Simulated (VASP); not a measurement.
# Te2Mo with r2SCAN: from relaxation to properties

What structure and properties does r2SCAN give Te2Mo, and how near are they to the measured ones? The steps: full relaxation (r2SCAN), second relaxation, single point with fields (r2SCAN), bands along the symmetry lines (r2SCAN), total and projected DOS (r2SCAN), zone-centre phonons (r2SCAN), independent-particle dielectric function (r2SCAN), optical spectrum (r2SCAN) and band structure (r2SCAN + SOC). The start is a cell from a database of measured crystal structures.

Method: r2SCAN; plane waves and PAW (Te, Mo_sv), in the first sound run; inputs show where later runs differ, in VASP 6.6.1.

**What experiment says.**

“MBE growth of 2H-MoTe2 and 1T'-MoTe2 on 3D substrates” (2017, arxiv:1705.00651) quotes from earlier work for MoTe2, 2H (bulk crystal, literature): lattice constant a 3.52085 Å [literature value quoted for comparison]; lattice constant c 13.9664 Å [literature value quoted for comparison].

“Surface transport and band gap structure of exfoliated 2H-MoTe2 crystals” (2014, arxiv:1407.1219) reports for MoTe2, 2H (alpha), by scanning tunneling spectroscopy (um-thick flakes cleaved in ultrahigh vacuum, 77 K): band gap (smallest (indirect) quasiparticle gap from STS band onsets) 0.96 ± 0.02 eV [Surface tunneling gap from averaged dI/dV curve, with band onsets linearly extrapolated …].

“Polarization analysis of first- and second-order Raman scattering from MoTe2 single crystal” (2016, arxiv:1612.06218) reports for MoTe2, 2H, by micro-Raman, 632.8 nm, backscattering (commercial single crystal, basal plane, 300 K): Raman mode (E2g^2 (low-frequency interlayer shear mode) at Gamma) 26.9 cm⁻¹ [linewidth close to the spectrometer resolution; Gaussian fit]; Raman mode (E1g at Gamma) 119.6 cm⁻¹ [seen only in the edge-plane configuration, unlike the basal-plane values of the other …]; Raman mode (A1g at Gamma) 173.3 cm⁻¹; Raman mode (E2g^1 at Gamma) 234 cm⁻¹.

### Step 1. Set-up

Before any relaxation, the start is as follows. It takes space group P6_3/mmc (No. 194, hexagonal). Conventional cell: a = 3.518 Å, b = 3.518 Å, c = 13.974 Å, α = 90.00°, β = 90.00°, γ = 120.00°. Nearest to Te lie 3 Mo at 2.72 Å. Mo has 6 Te at 2.72 Å nearest. Farther neighbours and most contacts between anions are not listed.

Structure file:

```
Te Mo
1.0
     3.51820    0.00000    0.00000
    -1.75910    3.04685    0.00000
     0.00000    0.00000   13.97360
Te Mo
4 2
Direct
  0.33333 0.66667 0.62100
  0.66667 0.33333 0.12100
  0.33333 0.66667 0.87900
  0.66667 0.33333 0.37900
  0.33333 0.66667 0.25000
  0.66667 0.33333 0.75000
```

### Step 2. Full relaxation (r2SCAN)

The start need not lie at this functional's minimum. ISIF = 3 frees volume, shape and positions, and EDIFFG sets the threshold on forces and stress at which the search stops. r2SCAN adds the kinetic-energy density, costs more than a GGA and is run with LASPH.

Contents of INCAR:

```
SYSTEM = Te2Mo
PREC = Accurate
ENCUT = 400
EDIFF = 1E-06
NELM = 100
ISMEAR = 0
SIGMA = 0.05
LREAL = .FALSE.
ALGO = Normal
METAGGA = R2SCAN
LASPH = .TRUE.
NBANDS = 32
LORBIT = 11
LWAVE = .FALSE.
LCHARG = .FALSE.
KPAR = 4
IBRION = 2
NSW = 60
ISIF = 3
EDIFFG = -0.01
```

Contents of POSCAR:

```
Te2Mo
1.0
    3.5182000000      0.0000000000      0.0000000000
   -1.7591000000      3.0468505756      0.0000000000
    0.0000000000      0.0000000000     13.9736000000
Te Mo
4 2
Direct
    0.3333333333      0.6666666667      0.6210000000
    0.6666666667      0.3333333333      0.1210000000
    0.3333333333      0.6666666667      0.8790000000
    0.6666666667      0.3333333333      0.3790000000
    0.3333333333      0.6666666667      0.2500000000
    0.6666666667      0.3333333333      0.7500000000
```

Contents of KPOINTS:

```
Automatic mesh
0
Gamma
9 9 2
0 0 0
```

PAW data sets: Te and Mo_sv (PBE family, release 64).

On the command line:

```sh
$ mpirun -np 4 vasp_std
```

What it wrote:

```text
[banner, memory and clock lines left out]
running    4 mpi-ranks, on    1 nodes
 distrk:  each k-point on    1 cores,    4 groups
 distr:  one band on    1 cores,    1 groups

 POSCAR found type information on POSCAR TeMo
 POSCAR found :  2 types and       6 ions
|                                                                             |
|               ----> ADVICE to this user running VASP <----                  |
|                                                                             |
|     You enforced a specific xc type in the INCAR file but a different       |
|     [... a line on the potential file left out ...]
|     I HOPE YOU KNOW WHAT YOU ARE DOING!                                     |
|                                                                             |

 LDA part: xc-table for (None), standard interpolation
 POSCAR, INCAR and KPOINTS ok, starting setup
 FFT: planning ... GRIDC
 FFT: planning ... GRID_SOFT
 FFT: planning ... GRID
 WAVECAR not read
 entering main loop
       N       E                     dE             d eps       ncg     rms          rms(c)
DAV:   1     0.208982828812E+03    0.20898E+03   -0.25102E+04  1880   0.123E+03
DAV:   2    -0.152440964878E+03   -0.36142E+03   -0.35236E+03  1936   0.314E+02
DAV:   3    -0.170998787382E+03   -0.18558E+02   -0.18288E+02  1912   0.605E+01
DAV:   4    -0.171407173776E+03   -0.40839E+00   -0.40718E+00  1840   0.919E+00
DAV:   5    -0.171419670664E+03   -0.12497E-01   -0.12491E-01  2048   0.156E+00    0.243E+01
DAV:   6    -0.155666740172E+03    0.15753E+02   -0.99070E+00  1696   0.224E+01    0.861E+00
DAV:   7    -0.155632568462E+03    0.34172E-01   -0.19831E+00  1736   0.647E+00    0.469E+00
DAV:   8    -0.155598702312E+03    0.33866E-01   -0.99154E-01  1752   0.484E+00    0.377E+00
DAV:   9    -0.155583403434E+03    0.15299E-01   -0.17871E-01  1920   0.201E+00    0.103E+00
DAV:  10    -0.155580656671E+03    0.27468E-02   -0.54751E-02  1904   0.111E+00    0.571E-01
DAV:  11    -0.155580299493E+03    0.35718E-03   -0.52333E-03  2008   0.312E-01    0.466E-01
DAV:  12    -0.155580286430E+03    0.13063E-04   -0.11946E-03  1840   0.170E-01    0.987E-02
DAV:  13    -0.155580283544E+03    0.28860E-05   -0.15669E-04  1960   0.700E-02    0.372E-02
DAV:  14    -0.155580290718E+03   -0.71745E-05   -0.37596E-05  1824   0.327E-02    0.152E-02
DAV:  15    -0.155580292055E+03   -0.13365E-05   -0.60685E-06  1584   0.123E-02    0.383E-03
DAV:  16    -0.155580292047E+03    0.77844E-08   -0.10981E-06  1112   0.558E-03
   1 F= -.15558029E+03 E0= -.15558029E+03  d E =-.155580E+03
 curvature:   0.00 expect dE= 0.000E+00 dE for cont linesearch  0.000E+00
 trial: gam= 0.00000 g(F)=  0.531E-03 g(S)=  0.100E+00 ort = 0.000E+00 (trialstep = 0.100E+01)
 search vector abs. value=  0.101E+00
 bond charge predicted
       N       E                     dE             d eps       ncg     rms          rms(c)
DAV:   1    -0.156934986876E+03   -0.13547E+01   -0.30015E+01  1640   0.406E+01    0.881E+00
DAV:   2    -0.156403673604E+03    0.53131E+00   -0.17080E+01  1712   0.216E+01    0.611E+00
DAV:   3    -0.155531655828E+03    0.87202E+00   -0.34339E+00  1712   0.796E+00    0.221E+00
DAV:   4    -0.155588018485E+03   -0.56363E-01   -0.22250E-01  1696   0.198E+00    0.987E-01
DAV:   5    -0.155575257667E+03    0.12761E-01   -0.56682E-02  1640   0.158E+00    0.347E-01
DAV:   6    -0.155575381578E+03   -0.12391E-03   -0.38798E-03  2112   0.305E-01    0.229E-01
DAV:   7    -0.155575151941E+03    0.22964E-03   -0.20489E-03  1888   0.173E-01    0.932E-02
DAV:   8    -0.155575128891E+03    0.23050E-04   -0.11487E-04  1984   0.571E-02    0.655E-02
DAV:   9    -0.155575117672E+03    0.11219E-04   -0.42056E-05  1720   0.342E-02    0.223E-02
DAV:  10    -0.155575119213E+03   -0.15410E-05   -0.11385E-05  1816   0.133E-02    0.466E-03
DAV:  11    -0.155575120036E+03   -0.82253E-06   -0.49968E-07   920   0.366E-03
   2 F= -.15557512E+03 E0= -.15557512E+03  d E =0.517201E-02
[... from here on, the cycles between the ionic steps are left out ...]
   3 F= -.15560345E+03 E0= -.15560345E+03  d E =-.231537E-01
   4 F= -.15561725E+03 E0= -.15561725E+03  d E =-.138007E-01
   5 F= -.15561856E+03 E0= -.15561856E+03  d E =-.151157E-01
   6 F= -.15562593E+03 E0= -.15562593E+03  d E =-.737210E-02
   7 F= -.15563860E+03 E0= -.15563860E+03  d E =-.200394E-01
   8 F= -.15564163E+03 E0= -.15564163E+03  d E =-.230643E-01
   9 F= -.15564333E+03 E0= -.15564333E+03  d E =-.247643E-01
  10 F= -.15564337E+03 E0= -.15564337E+03  d E =-.248112E-01
  11 F= -.15564214E+03 E0= -.15564214E+03  d E =0.123695E-02
  12 F= -.15564346E+03 E0= -.15564346E+03  d E =-.829987E-04
  13 F= -.15564346E+03 E0= -.15564346E+03  d E =-.835475E-04
  14 F= -.15564312E+03 E0= -.15564312E+03  d E =0.254920E-03
  15 F= -.15564345E+03 E0= -.15564345E+03  d E =-.814654E-04
  16 F= -.15564345E+03 E0= -.15564345E+03  d E =-.812527E-04
  17 F= -.15564345E+03 E0= -.15564345E+03  d E =-.818452E-04
 curvature:  -0.04 expect dE=-0.187E-05 dE for cont linesearch -0.371E-07
 ZBRENT: accuracy reached
 trial: gam= 0.10488 g(F)=  0.274E-04 g(S)=  0.246E-04 ort = 0.225E-04 (trialstep = 0.173E+01)
 search vector abs. value=  0.621E-04
 bond charge predicted
       N       E                     dE             d eps       ncg     rms          rms(c)
DAV:   1    -0.155643899991E+03   -0.44476E-03   -0.15876E-02  1600   0.867E-01    0.142E-01
DAV:   2    -0.155643581682E+03    0.31831E-03   -0.17328E-03  1744   0.253E-01    0.600E-02
DAV:   3    -0.155643507970E+03    0.73712E-04   -0.46331E-04  1888   0.878E-02    0.438E-02
DAV:   4    -0.155643492461E+03    0.15509E-04   -0.67024E-05  1856   0.469E-02    0.174E-02
DAV:   5    -0.155643484467E+03    0.79943E-05   -0.19363E-05  1848   0.254E-02    0.158E-02
DAV:   6    -0.155643476798E+03    0.76691E-05   -0.74939E-06  1616   0.138E-02    0.360E-03
DAV:   7    -0.155643477440E+03   -0.64218E-06   -0.73685E-07   832   0.553E-03
  18 F= -.15564348E+03 E0= -.15564348E+03  d E =-.229273E-04
 trial-energy change:   -0.000023  1 .order   -0.000019   -0.000094    0.000055
 step:   1.0920(harm=  1.0920)  dis= 0.00067  next Energy=  -155.643484 (dE=-0.297E-04)
 reached required accuracy - stopping structural energy minimisation
```

Wall time 17 min (4 MPI ranks of Intel Xeon Platinum 8488C (Sapphire Rapids), shared host); peak memory 1.1 GiB.

Lines that name or quote the potential files are left out of all logs, and their timing lines are given in words.

OUTCAR, selected parts (step 2):

```text
ion  position               nearest neighbor table
   1  0.333  0.667  0.621-   6 2.72   6 2.72   6 2.72   3 3.61
   2  0.667  0.333  0.121-   5 2.72   5 2.72   5 2.72   4 3.61
   3  0.333  0.667  0.879-   6 2.72   6 2.72   6 2.72   1 3.61
   4  0.667  0.333  0.379-   5 2.72   5 2.72   5 2.72   2 3.61
   5  0.333  0.667  0.250-   2 2.72   4 2.72   2 2.72   4 2.72   2 2.72   4 2.72
   6  0.667  0.333  0.750-   1 2.72   3 2.72   1 2.72   3 2.72   1 2.72   3 2.72

  LATTYP: Found a hexagonal cell.
 ALAT       =     3.5182000000
 C/A-ratio  =     3.9718037633

 Subroutine GETGRP returns: Found 24 space group operations
 (whereof 12 operations were pure point group operations)

The static configuration has the point symmetry D_3d.
 The point group associated with its full space group is D_6h.

 Found     24 irreducible k-points:

   k-points           NKPTS =     24   k-points in BZ     NKDIM =     24   number of bands    NBANDS=     32

   dimension x,y,z NGX =    24 NGY =   24 NGZ =   96
   dimension x,y,z NGXF=    48 NGYF=   48 NGZF=  192

   ENCUT  =  400.0 eV  29.40 Ry    5.42 a.u.   5.74  5.74 22.79*2*pi/ulx,y,z

   NELECT =      52.0000    total number of electrons

 k-points in reciprocal lattice and weights: Automatic mesh
   0.00000000  0.00000000  0.00000000       0.006
   0.11111111  0.00000000  0.00000000       0.037
   0.22222222 -0.00000000  0.00000000       0.037
   0.33333333  0.00000000  0.00000000       0.037
   0.44444444 -0.00000000  0.00000000       0.037
   0.11111111  0.11111111  0.00000000       0.037
   0.22222222  0.11111111  0.00000000       0.074
   0.33333333  0.11111111  0.00000000       0.074
   0.44444444  0.11111111  0.00000000       0.037
[...]
0.33333333  0.22222222  0.50000000       0.074
   0.33333333  0.33333333  0.50000000       0.012

 average (electrostatic) potential at core
       1 -91.9243       2 -91.9243       3 -91.9243       4 -91.9243       5 -79.5569
       6 -79.5569

 E-fermi :   7.4758

 k-point     1 :       0.0000    0.0000    0.0000
  band No.  band energies     occupation
    ...
     22       6.0603      2.00000
     23       6.0603      2.00000
     24       6.3244      2.00000
     25       6.5114      2.00000
     26       7.1603      2.00000
     27      10.1784      0.00000
     28      10.1784      0.00000
     29      10.2530      0.00000
     30      10.2530      0.00000
     31      10.4524      0.00000
    ...

 k-point     2 :       0.1111    0.0000    0.0000
  band No.  band energies     occupation
    ...
     22       5.8369      2.00000
     23       6.0328      2.00000
     24       6.3470      2.00000
     25       6.8317      2.00000
     26       7.0023      2.00000
     27       9.7027      0.00000
     28       9.7101      0.00000
     29       9.7221      0.00000
     30       9.8327      0.00000
     31      10.0768      0.00000
    ...

 k-point     3 :       0.2222   -0.0000    0.0000
  band No.  band energies     occupation
    ...
     22       5.7296      2.00000
     23       5.7667      2.00000
     24       6.2675      2.00000
     25       6.4485      2.00000
     26       6.4886      2.00000
     27       8.6792      0.00000
     28       9.1352      0.00000
     29       9.2722      0.00000
     30       9.3681      0.00000
     31       9.5586      0.00000
    ...

  Total       -0.0270391     -0.0270391      0.0396892      0.0000000     -0.0000000      0.0000000
  in kB       -0.2709942     -0.2709942      0.3977777      0.0000000     -0.0000000      0.0000000
  external PRESSURE =      -0.0480703 kB  Pullay stress =       0.0000000 kB

  energy-cutoff  :      400.00
  volume of cell :      159.86
      direct lattice vectors                 reciprocal lattice vectors
     3.560976850  0.000000000  0.000000000     0.280821820  0.162132553 -0.000000000
    -1.780488425  3.083896415 -0.000000000     0.000000000  0.324265107 -0.000000000
     0.000000000  0.000000000 14.557063456     0.000000000  0.000000000  0.068695174

 POSITION                                       TOTAL-FORCE (eV/Angst)
 -----------------------------------------------------------------------------------
     -0.00000      2.05593      9.12668        -0.000000      0.000000     -0.002525
      1.78049      1.02797      1.84815         0.000000     -0.000000     -0.002525
     -0.00000      2.05593     12.70892        -0.000000      0.000000      0.002525
      1.78049      1.02797      5.43039        -0.000000     -0.000000      0.002525
     -0.00000      2.05593      3.63927         0.000000     -0.000000      0.000000
      1.78049      1.02797     10.91780        -0.000000      0.000000      0.000000
 -----------------------------------------------------------------------------------
    total drift:                               -0.000000      0.000000     -0.000000

  FREE ENERGIE OF THE ION-ELECTRON SYSTEM (eV)
  ---------------------------------------------------
  free  energy   TOTEN  =      -155.6434774401 eV

  energy  without entropy=     -155.6434774401  energy(sigma->0) =     -155.64347744

 reached required accuracy - stopping structural energy minimisation

 total charge
# of ion       s       p       d       tot
------------------------------------------
    1        1.391   2.015   0.062   3.468
    2        1.391   2.015   0.062   3.468
    3        1.391   2.015   0.062   3.468
    4        1.391   2.015   0.062   3.468
    5        2.247   6.147   3.936  12.330
    6        2.247   6.147   3.936  12.330
--------------------------------------------------
tot         10.057  20.355   8.121  38.534

[... 3 further parts left out ...]
```

The gap is read on the k-mesh alone, so it is an upper bound where the band edges lie off the mesh. The bonds form layers, held to each other by dispersion, which r2SCAN holds only at short range, so the spacing between them may come out too wide. The PAW data sets were made with PBE, which is usual practice but a small mismatch for other functionals. The run keeps the 24 symmetry operations of its start, so it cannot find a distortion of lower symmetry.

The steps of the relaxation:

```csv
step,energy less that of the first step (eV),largest force (eV/Å),pressure (GPa),volume (Å³)
1,0.0000,0.0524,2.16,149.79
2,0.0052,0.6050,-2.42,157.21
3,-0.0232,0.3224,-0.12,153.24
4,-0.0370,0.1523,0.00,154.44
5,-0.0383,0.0808,0.07,154.92
6,-0.0456,0.0689,0.06,155.61
7,-0.0583,0.0373,0.05,157.42
8,-0.0613,0.0264,0.20,161.00
9,-0.0630,0.0134,0.14,159.81
10,-0.0631,0.0080,0.13,159.50
11,-0.0618,0.0824,-0.49,160.62
12,-0.0632,0.0105,0.00,159.73
13,-0.0632,0.0111,0.01,159.74
14,-0.0628,0.0469,-0.25,160.18
15,-0.0632,0.0131,-0.01,159.76
16,-0.0632,0.0124,-0.02,159.75
17,-0.0632,0.0119,0.00,159.74
18,-0.0632,0.0025,0.00,159.86
```

```csv
"conventional cell, symmetrised",before,after,change
a (Å),3.518,3.561,+1.2 %
b (Å),3.518,3.561,+1.2 %
c (Å),13.974,14.557,+4.2 %
volume (Å³/atom),24.96,26.64,+6.7 %
```

The atoms that moved most (Å, as changes of fractional coordinates times the final cell):

```csv
atom,dx,dy,dz,length
Te1,0.000,0.000,0.087,0.087
Te2,0.000,0.000,0.087,0.087
Te3,0.000,0.000,-0.087,0.087
Te4,0.000,0.000,-0.087,0.087
```

Final coordinates:

```xyz
6
Lattice="3.5610 0.0000 0.0000 -1.7805 3.0839 0.0000 0.0000 0.0000 14.5571" Properties=species:S:1:pos:R:3 pbc="T T T"
Te    0.0000    2.0559    9.1267
Te    1.7805    1.0280    1.8481
Te    0.0000    2.0559   12.7089
Te    1.7805    1.0280    5.4304
Mo    0.0000    2.0559    3.6393
Mo    1.7805    1.0280   10.9178
```

This step gave:

| Item | Value |
| --- | --- |
| electrons | 52 |
| bands | 32 |
| irreducible k-points | 24 |
| symmetry operations | 24 |
| free energy (TOTEN) | -155.6435 eV |
| Fermi energy | 7.476 eV |
| pressure | -0.004807 GPa |
| metallic | no |
| valence top at k | 0, 0, 0 |
| conduction bottom at k | 0.3333, 0.3333, 0 |
| least direct gap at k | 0.3333, 0.3333, 0 |
| SCF cycles over all ionic steps | 150 |
| gap on the k-mesh | 1.026 eV |
| least direct gap on the k-mesh | 1.063 eV |

It ends with a largest force of 0.003 eV/Å and a pressure of 0.00 GPa. The volume lies +6.7 % from that of the database's start.

(Part 1 of 6 ends here.)

[Lines on the potential files, build, host, timing and source positions are cut from VASP's logs without a mark.]

[Logs are printed without paths, hosts, clocks, repeated set-up lines and the standing remarks that a program may print on its own settings, such as how far it seeks lower states.]

[Hosts, paths, dates, database ids (printed as entryN), source tags and the programs' standing remarks are cut or masked in the printed files.]

[A measured line is paired with the nearest computed mode of its activity, which favours agreement.]

[In band tables of VASP the shares of atoms and orbitals are scaled to a sum of 1 inside the atoms' spheres.]
